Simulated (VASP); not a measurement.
# Zn15GaO16 (a cell with a defect) in VASP: relaxation of the atoms with PBE

Aim: the relaxation of the atoms of Zn15GaO16 (a cell with a defect) with PBE.

All numbers are computed with VASP 6.6.1; they aren't measurements. Logs are shortened: lines on timing, memory, paths and dates and some standing lists are left out, and cuts for length are marked.

### 1 The cell of the first run

The cell holds a defect, 32 atoms: a = 6.560 Å, b = 6.560 Å, c = 10.588 Å, α = 90.00°, β = 90.00°, γ = 120.00°.

### 2 Relaxation of the atoms, PBE

Contents of INCAR:

```
SYSTEM = Zn15GaO16
ALGO     = Normal         ! electronic algorithm
EDIFF    = 1E-7           ! SCF threshold, eV
EDIFFG   = -0.03          ! ionic threshold
ENCUT    = 520            ! plane-wave cutoff, eV
GGA      = PE             ! functional
GGA_COMPAT= .False.      
IBRION   = 2              ! ionic algorithm
ISIF     = 2              ! what is computed and relaxed
ISMEAR   = 0              ! smearing method
LASPH    = .True.         ! aspherical terms in the spheres
LCHARG   = .False.        ! write CHGCAR
LREAL    = Auto         
LWAVE    = .False.        ! write WAVECAR
NELECT   = 290.0        
NELM     = 120            ! most SCF steps
NELMIN   = 4            
NSW      = 100            ! ionic steps
PREC     = Accurate       ! precision mode
SIGMA    = 0.01           ! smearing width, eV
```

Contents of KPOINTS:

```
Automatic mesh
0
Gamma
  1 1 1
  0.25 0.25 0.25
```

Contents of POSCAR:

```
Zn15GaO16
1.0
    6.5598299100      0.0000000000      0.0000000000
   -3.2799149500      5.6809793400      0.0000000000
    0.0000000000      0.0000000000     10.5880970600
Zn O Ga
15 16 1
Direct
    0.3333333300      0.1666666700      0.2503066000
    0.1666666700      0.3333333300      0.0003066000
    0.3333333300      0.1666666700      0.7503066000
    0.1666666700      0.3333333300      0.5003066000
    0.3333333300      0.6666666700      0.2503066000
    0.1666666700      0.8333333300      0.0003066000
    0.3333333300      0.6666666700      0.7503066000
    0.1666666700      0.8333333300      0.5003066000
    0.8333333300      0.1666666700      0.2503066000
    0.6666666700      0.3333333300      0.0003066000
    0.8333333300      0.1666666700      0.7503066000
    0.8333333300      0.6666666700      0.2503066000
    0.6666666700      0.8333333300      0.0003066000
    0.8333333300      0.6666666700      0.7503066000
    0.6666666700      0.8333333300      0.5003066000
    0.3333333300      0.1666666700      0.4398484000
    0.1666666700      0.3333333300      0.1898484000
    0.3333333300      0.1666666700      0.9398484000
    0.1666666700      0.3333333300      0.6898484000
    0.3333333300      0.6666666700      0.4398484000
    0.1666666700      0.8333333300      0.1898484000
    0.3333333300      0.6666666700      0.9398484000
    0.1666666700      0.8333333300      0.6898484000
    0.8333333300      0.1666666700      0.4398484000
    0.6666666700      0.3333333300      0.1898484000
    0.8333333300      0.1666666700      0.9398484000
    0.6666666700      0.3333333300      0.6898484000
    0.8333333300      0.6666666700      0.4398484000
    0.6666666700      0.8333333300      0.1898484000
    0.8333333300      0.6666666700      0.9398484000
    0.6666666700      0.8333333300      0.6898484000
    0.6666666700      0.3333333300      0.5003066000
```

Potentials or basis: VASP PAW PBE potentials, release 64 (Zn, O, Ga_d).

Started as:

```
cat potpaw_PBE.64/Zn/POTCAR potpaw_PBE.64/O/POTCAR potpaw_PBE.64/Ga_d/POTCAR > POTCAR
mpirun -np 1 vasp_std > vasp.out
```

OUTCAR:

```text
SYSTEM = Zn15GaO16
   EDIFF = 1E-7
   EDIFFG = -0.03
   ENCUT = 520
   GGA = PE
   IBRION = 2
   ISIF = 2
   ISMEAR = 0
   LASPH = .True.
   LREAL = Auto
   NELECT = 290.0
   NELM = 120
   NELMIN = 4
   NSW = 100
   PREC = Accurate

 ion  position               nearest neighbor table
   1  0.333  0.167  0.250-  17 2.00  21 2.00  25 2.00  16 2.01
   2  0.167  0.333  0.000-  18 2.00  22 2.00  26 2.00  17 2.01
   3  0.333  0.167  0.750-  19 2.00  23 2.00  27 2.00  18 2.01
   4  0.167  0.333  0.500-  16 2.00  20 2.00  24 2.00  19 2.01
   5  0.333  0.667  0.250-  21 2.00  17 2.00  29 2.00  20 2.01
   6  0.167  0.833  0.000-  22 2.00  18 2.00  30 2.00  21 2.01
[... 24 lines left out ...]
  31  0.667  0.833  0.690-  14 2.00  11 2.00   7 2.00  15 2.01
  32  0.667  0.333  0.500-  24 2.00  28 2.00  16 2.00  27 2.01

  LATTYP: Found a hexagonal cell.
 ALAT       =     6.5598299100
 C/A-ratio  =     1.6140810364

  Lattice vectors:

 A1 = (   6.5598299100,   0.0000000000,   0.0000000000)
 A2 = (  -3.2799149500,   5.6809793400,   0.0000000000)
 A3 = (   0.0000000000,   0.0000000000,  10.5880970600)

Analysis of symmetry for initial positions (statically):
=====================================================================
 Subroutine PRICEL returns:
 Original cell was already a primitive cell.

 Routine SETGRP: Setting up the symmetry group for a
 hexagonal supercell.

 Subroutine GETGRP returns: Found  6 space group operations
 (whereof  6 operations were pure point group operations)
 out of a pool of 24 trial point group operations.

The static configuration has the point symmetry C_3v.

Analysis of symmetry for dynamics (positions and initial velocities):
=====================================================================
 Subroutine PRICEL returns:
 Original cell was already a primitive cell.

 Routine SETGRP: Setting up the symmetry group for a
 hexagonal supercell.

 Subroutine GETGRP returns: Found  6 space group operations
 (whereof  6 operations were pure point group operations)
 out of a pool of 24 trial point group operations.

The dynamic configuration has the point symmetry C_3v.

 Subroutine INISYM returns: Found  6 space group operations
 (whereof  6 operations are pure point group operations),
 and found     1 'primitive' translations

----------------------------------------------------------------------------------------

                                     Primitive cell

  volume of cell :     394.5788

  direct lattice vectors                    reciprocal lattice vectors
     6.559829910  0.000000000  0.000000000     0.152442977  0.088012994  0.000000000
    -3.279914950  5.680979340  0.000000000     0.000000000  0.176025988  0.000000000
     0.000000000  0.000000000 10.588097060     0.000000000  0.000000000  0.094445677

  length of vectors
     6.559829910  6.559829902 10.588097060     0.176025988  0.176025988  0.094445677

  position of ions in fractional coordinates (direct lattice)
     0.333333330  0.166666670  0.250306600
     0.166666670  0.333333330  0.000306600
     0.333333330  0.166666670  0.750306600
     0.166666670  0.333333330  0.500306600
     0.333333330  0.666666670  0.250306600
     0.166666670  0.833333330  0.000306600
[... 24 lines left out ...]
     0.666666670  0.833333330  0.689848400
     0.666666670  0.333333330  0.500306600

  ion indices of the primitive-cell ions
   primitive index   ion index
                 1           1
                 2           2
                 3           3
                 4           4
                 5           5
                 6           6
[... 24 lines left out ...]
                31          31
                32          32

----------------------------------------------------------------------------------------

 KPOINTS: Automatic mesh

Automatic generation of k-mesh.
 Grid dimensions read from file:
 generate k-points for:    1    1    1

 Generating k-lattice:

  Cartesian coordinates                     Fractional coordinates (reciprocal lattice)
     0.152442977  0.088012994  0.000000000     1.000000000  0.000000000  0.000000000
     0.000000000  0.176025988  0.000000000     0.000000000  1.000000000  0.000000000
     0.000000000  0.000000000  0.094445677     0.000000000  0.000000000  1.000000000

  Length of vectors
     0.176025988  0.176025988  0.094445677

  Shift w.r.t. Gamma in fractional coordinates (k-lattice)
     0.250000000  0.250000000  0.250000000

 Subroutine IBZKPT returns following result:
 ===========================================

 Found      1 irreducible k-points:

 Following reciprocal coordinates:
            Coordinates               Weight
  0.250000  0.250000  0.250000     12.000000
   k-points           NKPTS =      1   k-points in BZ     NKDIM =      1   number of bands    NBANDS=    174
   number of dos      NEDOS =    301   number of ions     NIONS =     32
   total plane-waves  NPLWV = 200000
   dimension x,y,z NGX =    50 NGY =   50 NGZ =   80
   dimension x,y,z NGXF=   100 NGYF=  100 NGZF=  160
   ions per type =              15  16   1
   NGX,Y,Z   is equivalent  to a cutoff of  12.67, 12.67, 12.56 a.u.
   NGXF,Y,Z  is equivalent  to a cutoff of  25.34, 25.34, 25.12 a.u.
 SYSTEM =  Zn15GaO16
   PREC   = accura    normal or accurate (medium, high low for compatibility)
   ISTART =      0    job   : 0-new  1-cont  2-samecut
   ICHARG =      2    charge: 1-file 2-atom 10-const
   ISPIN  =      1    spin polarized calculation?
   LNONCOLLINEAR =      F non collinear calculations
   LSORBIT =      F    spin-orbit coupling
   LASPH  =      T    aspherical Exc in radial PAW
   ENCUT  =  520.0 eV  38.22 Ry    6.18 a.u.  12.20 12.20 19.69*2*pi/ulx,y,z
   NELM   =    120;   NELMIN=  4; NELMDL= -5     # of ELM steps
   EDIFF  = 0.1E-06   stopping-criterion for ELM
   LREAL  =      T    real-space projection
   EDIFFG = -.3E-01   stopping-criterion for IOM
   NSW    =    100    number of steps for IOM
   IBRION =      2    ionic relax: 0-MD 1-quasi-New 2-CG
   NFREE  =      1    steps in history (QN), initial steepest desc. (CG)
   ISIF   =      2    stress and relaxation
   ISYM   =      2    0-nonsym 1-usesym 2-fastsym
   POTIM  = 0.5000    time-step for ionic-motion
   TEBEG  =    0.0;   TEEND  =   0.0 temperature during run
   PSTRESS=    0.0 pullay stress
   NELECT =     290.0000    total number of electrons
   NUPDOWN=      -1.0000    fix difference up-down
   EMIN   =  10.00;   EMAX   =-10.00  energy-range for DOS
   EFERMI =   0.00;   METHOD = LEGACY
   ISMEAR =     0;   SIGMA  =   0.01  broadening in eV -4-tet -1-fermi 0-gaus
   EFERMI_NEDOS =   21; number of points for ismear=-14 and -15
   IALGO  =     38    algorithm
   IMIX   =      4    mixing-type and parameters
     AMIX     =   0.40;   BMIX     =  1.00
     AMIX_MAG =   1.60;   BMIX_MAG =  1.00
  volume/ion in A,a.u.               =      12.33        83.21
  Fermi-wavevector in a.u.,A,eV,Ry     =   1.477394  2.791869 29.697332  2.182692
  Thomas-Fermi vector in A             =   2.591803
   LORBIT       =      0    0 simple, 1 ext, 2 COOP (PROOUT), +10 PAW based schemes
   GGA     = PE    functional components
   LHFCALC =     F    Hartree Fock is set to
   AEXX    =    0.0000 exact exchange contribution
   IVDW    =     0    specifies the selected vdW correction
   LEPSILON=     F    determine dielectric tensor
   LRPA    =     F    only Hartree local field effects (RPA)
 conjugate gradient relaxation of ions
 non-spin polarized calculation
 Gauss-broadening in eV      SIGMA  =   0.01
  energy-cutoff  :      520.00
  volume of cell :      394.58
 maximum number of plane-waves:     10629
 NGX is ok and might be reduce to    48
   NGX = 25   NGY = 25   NGZ = 39

--------------------------------------- Ionic step        1  -------------------------------------------

 number of electron     290.0000226 magnetization

 Free energy of the ion-electron system (eV)
  ---------------------------------------------------
  ext. energy  EPLUGINS =         0.00000000
  ---------------------------------------------------
  free energy    TOTEN  =      -141.84694216 eV

  energy without entropy =     -141.84694216  energy(sigma->0) =     -141.84694216

------------------------ aborting loop because EDIFF is reached ----------------------------------------

  FORCE on cell =-STRESS in cart. coord.  units (eV):
  Direction    XX          YY          ZZ          XY          YZ          ZX
  --------------------------------------------------------------------------------------
  -------------------------------------------------------------------------------------
  Total       12.1819915     12.1819915     17.5843654      0.0000000      0.0000000     -0.0000000
  in kB       49.4646763     49.4646762     71.4008827      0.0000000      0.0000000     -0.0000000
  external PRESSURE =      56.7767451 kB  Pullay stress =       0.0000000 kB
[... 315 lines left out ...]
  energy  without entropy=     -141.9564350273  energy(sigma->0) =     -141.95643503

--------------------------------------- Ionic step        6  -------------------------------------------

 number of electron     290.0000148 magnetization

 Free energy of the ion-electron system (eV)
  ---------------------------------------------------
  ext. energy  EPLUGINS =         0.00000000
  ---------------------------------------------------
  free energy    TOTEN  =      -141.95765918 eV

  energy without entropy =     -141.95765918  energy(sigma->0) =     -141.95765918

 E-fermi :   3.8599     XC(G=0): -10.8445

 val. band max:        3.7655892075   @ k =   0.2500   0.2500   0.2500
 cond. band min:       4.6809538485   @ k =   0.2500   0.2500   0.2500
 fundamental gap:      0.9153646410
 Fermi energy:         3.8599175720

 k-point     1 :       0.2500    0.2500    0.2500
  band No.  band energies     occupation
      1     -16.9166      2.00000
      2     -16.7060      2.00000
      3     -16.6111      2.00000
      4     -16.6029      2.00000
      5     -16.3843      2.00000
      6     -16.2556      2.00000
[... 149 lines left out ...]
    156       7.7637      0.00000
    157       7.9872      0.00000
 [bands above 157 left out]

------------------------ aborting loop because EDIFF is reached ----------------------------------------

  FORCE on cell =-STRESS in cart. coord.  units (eV):
  Direction    XX          YY          ZZ          XY          YZ          ZX
  --------------------------------------------------------------------------------------
  -------------------------------------------------------------------------------------
  Total       12.5537052     12.5537052     16.9726743      0.0000000     -0.0000000      0.0000000
  in kB       50.9740109     50.9740108     68.9171258      0.0000000     -0.0000000      0.0000000
  external PRESSURE =      56.9550492 kB  Pullay stress =       0.0000000 kB
[... 47 lines left out ...]
  FREE ENERGIE OF THE ION-ELECTRON SYSTEM (eV)
  ---------------------------------------------------
  free  energy   TOTEN  =      -141.9576591809 eV

  energy  without entropy=     -141.9576591809  energy(sigma->0) =     -141.95765918

 reached required accuracy - stopping structural energy minimisation
```

Run time: 56 min. Hardware: 1 thread of Intel Xeon 8259CL, shared host; peak memory 0.55 GiB.

What came out:

```
Free energy                  : -141.9577 eV
Energy gained by relaxing    : 3.5 meV/atom
Ionic steps                  : 6
Largest force after relaxing : 0.023 eV/Å
```

Forces in eV/Å, atoms in the order of the input:
```
Zn   0.004  0.002  0.015
Zn   0.000 -0.009  0.002
Zn   0.009  0.005 -0.008
Zn   0.000 -0.013 -0.007
Zn   0.000  0.000  0.007
Zn  -0.008  0.005  0.002
Zn   0.000  0.000  0.010
Zn  -0.011  0.007 -0.007
Zn  -0.004  0.002  0.015
Zn   0.000  0.000  0.001
Zn  -0.009  0.005 -0.008
Zn   0.000 -0.005  0.015
Zn   0.008  0.005  0.002
Zn   0.000 -0.010 -0.008
Zn   0.011  0.007 -0.007
O   -0.001  0.000 -0.007
O    0.000 -0.007  0.002
O    0.002  0.001 -0.008
O    0.000 -0.004 -0.003
O    0.000  0.000  0.017
O   -0.006  0.003  0.002
O    0.000  0.000  0.023
O   -0.003  0.002 -0.003
O    0.001  0.000 -0.007
O    0.000  0.000 -0.003
O   -0.002  0.001 -0.008
O    0.000  0.000 -0.010
O    0.000  0.001 -0.007
O    0.006  0.003  0.002
O    0.000 -0.002 -0.008
O    0.003  0.002 -0.003
Ga   0.000  0.000 -0.004
```

Step by step:
```tsv
step	energy change (eV)	largest force (eV/Å)	pressure (GPa)
1	0.0000	0.5137	5.68
2	-0.0644	0.3883	5.63
3	-0.0980	0.1858	5.70
4	-0.1091	0.0783	5.71
5	-0.1095	0.0564	5.71
6	-0.1107	0.0226	5.70
```

Final structure:
```
CELL_PARAMETERS angstrom
6.55983 0.00000 0.00000
-3.27991 5.68098 0.00000
0.00000 0.00000 10.58810
ATOMIC_POSITIONS crystal
Zn 0.33316 0.16658 0.24752
Zn 0.16694 0.33388 0.99969
Zn 0.33086 0.16543 0.75125
Zn 0.16791 0.33582 0.50171
Zn 0.33333 0.66667 0.24958
Zn 0.16694 0.83306 0.99969
Zn 0.33333 0.66667 0.75093
Zn 0.16791 0.83209 0.50171
Zn 0.83342 0.16658 0.24752
Zn 0.66667 0.33333 0.99934
Zn 0.83457 0.16543 0.75125
Zn 0.83342 0.66684 0.24752
Zn 0.66612 0.83306 0.99969
Zn 0.83457 0.66914 0.75125
Zn 0.66418 0.83209 0.50171
O 0.34572 0.17286 0.44193
O 0.16670 0.33341 0.18976
O 0.33338 0.16669 0.94015
O 0.16679 0.33358 0.69099
O 0.33333 0.66667 0.43940
O 0.16670 0.83330 0.18976
O 0.33333 0.66667 0.94043
O 0.16679 0.83321 0.69099
O 0.82714 0.17286 0.44193
O 0.66667 0.33333 0.18907
O 0.83331 0.16669 0.94015
O 0.66667 0.33333 0.68379
O 0.82714 0.65428 0.44193
O 0.66659 0.83330 0.18976
O 0.83331 0.66662 0.94015
O 0.66642 0.83321 0.69099
Ga 0.66667 0.33333 0.50099
```

Caveat: the k points lie up to 1.11 Å⁻¹ apart; the cell carries a net charge on a neutralising background, which shifts energy and pressure; the cell is charged against a uniform background, so pressure and absolute levels hang on convention.
